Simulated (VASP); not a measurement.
# Au (Gold): pressure against volume, fitted and tested on a withheld row

The database entry behind the starting cell differs from later determinations by our own check (0.1 to 0.3 % short, probably kX units), so it need not match the best structure at ambient conditions.

System: Au (Gold), 1 Au in the cell, space group Fm-3m. From the study “Au (Gold) with rev-vdW-DF2: from relaxation to properties”.

Method: rev-vdW-DF2; plane waves and PAW (Au) (VASP 6.6.1). Settings shared by all rows: PAW datasets (Au), PAW release PBE 64, 11×11×11 k-mesh, ENCUT 400 eV, ISMEAR 1, SIGMA 0.2 eV. The k-sampling is coarse for a metal, so the Fermi level, pressures and the shape of the cell carry errors. All values are for a static lattice at zero temperature.

Each row is one run; the cell is scaled evenly and the fractional positions agree within 0.0002.

The table, with one value held back:

| volume (Å³/atom) | pressure (GPa) |
| --- | --- |
| 16.463 | 11.69 |
| 16.814 | ? |
| 17.164 | 3.38 |
| 17.514 | -0.01 |
| 17.865 | -2.99 |
| 18.215 | -5.58 |
| 18.565 | -7.79 |

Q: Choose a law, fit it, and give the withheld pressure (volume = 16.814 Å³/atom).

**Law.** The bulk modulus is B = −dP/d ln V, and it changes with volume, so the pressure is fitted as a parabola in u = ln(V/17.514). In symbols, P = c0 + c1 u + c2 u², with pressure in GPa.

**Fit.** Least squares on 6 rows gives c0 = -0.014159, c1 = -160.251 and c2 = 464.16.

| volume (Å³/atom) | u | computed | fit | computed − fit |
| --- | --- | --- | --- | --- |
| 16.463 | -0.061885 | 11.69 | 11.681 | 0.009 |
| 17.164 | -0.020186 | 3.38 | 3.410 | -0.030 |
| 17.514 | 0 | -0.01 | -0.014 | 0.004 |
| 17.865 | 0.019843 | -2.99 | -3.011 | 0.021 |
| 18.215 | 0.039245 | -5.58 | -5.588 | 0.008 |
| 18.565 | 0.058278 | -7.79 | -7.777 | -0.013 |

At V = 17.514, where u = 0, the slope gives B = −dP/d ln V = 160 GPa. The fit crosses zero pressure at u = -8.8e-5, V = 17.51 Å³/atom.

**Prediction.** At volume = 16.814 Å³/atom, u = -0.040789, so the law predicts 7.295 GPa. The computed value is 7.26 GPa, 0.035 below the prediction (0.5 % of it). The row lies between fitted rows, so this is an interpolation. The miss is 2.1 times the rms residual of the fit, 0.017.

Wall times in the study that this comes from, which may hold more runs than are used here (VASP, SCF, rev-vdW-DF2, Au, 1 atom, k-mesh 11×11×11, cutoff 400 eV): 4 runs, 7.2 s each, on 2 MPI ranks of Intel Xeon 6975P-C (Granite Rapids), shared host.

[Hosts, paths, dates, database ids (printed as entryN), source tags and the programs' standing remarks are cut or masked in the printed files.]

[A measured line is paired with the nearest computed mode of its activity, which favours agreement.]

[In band tables of VASP the shares of atoms and orbitals are scaled to a sum of 1 inside the atoms' spheres.]
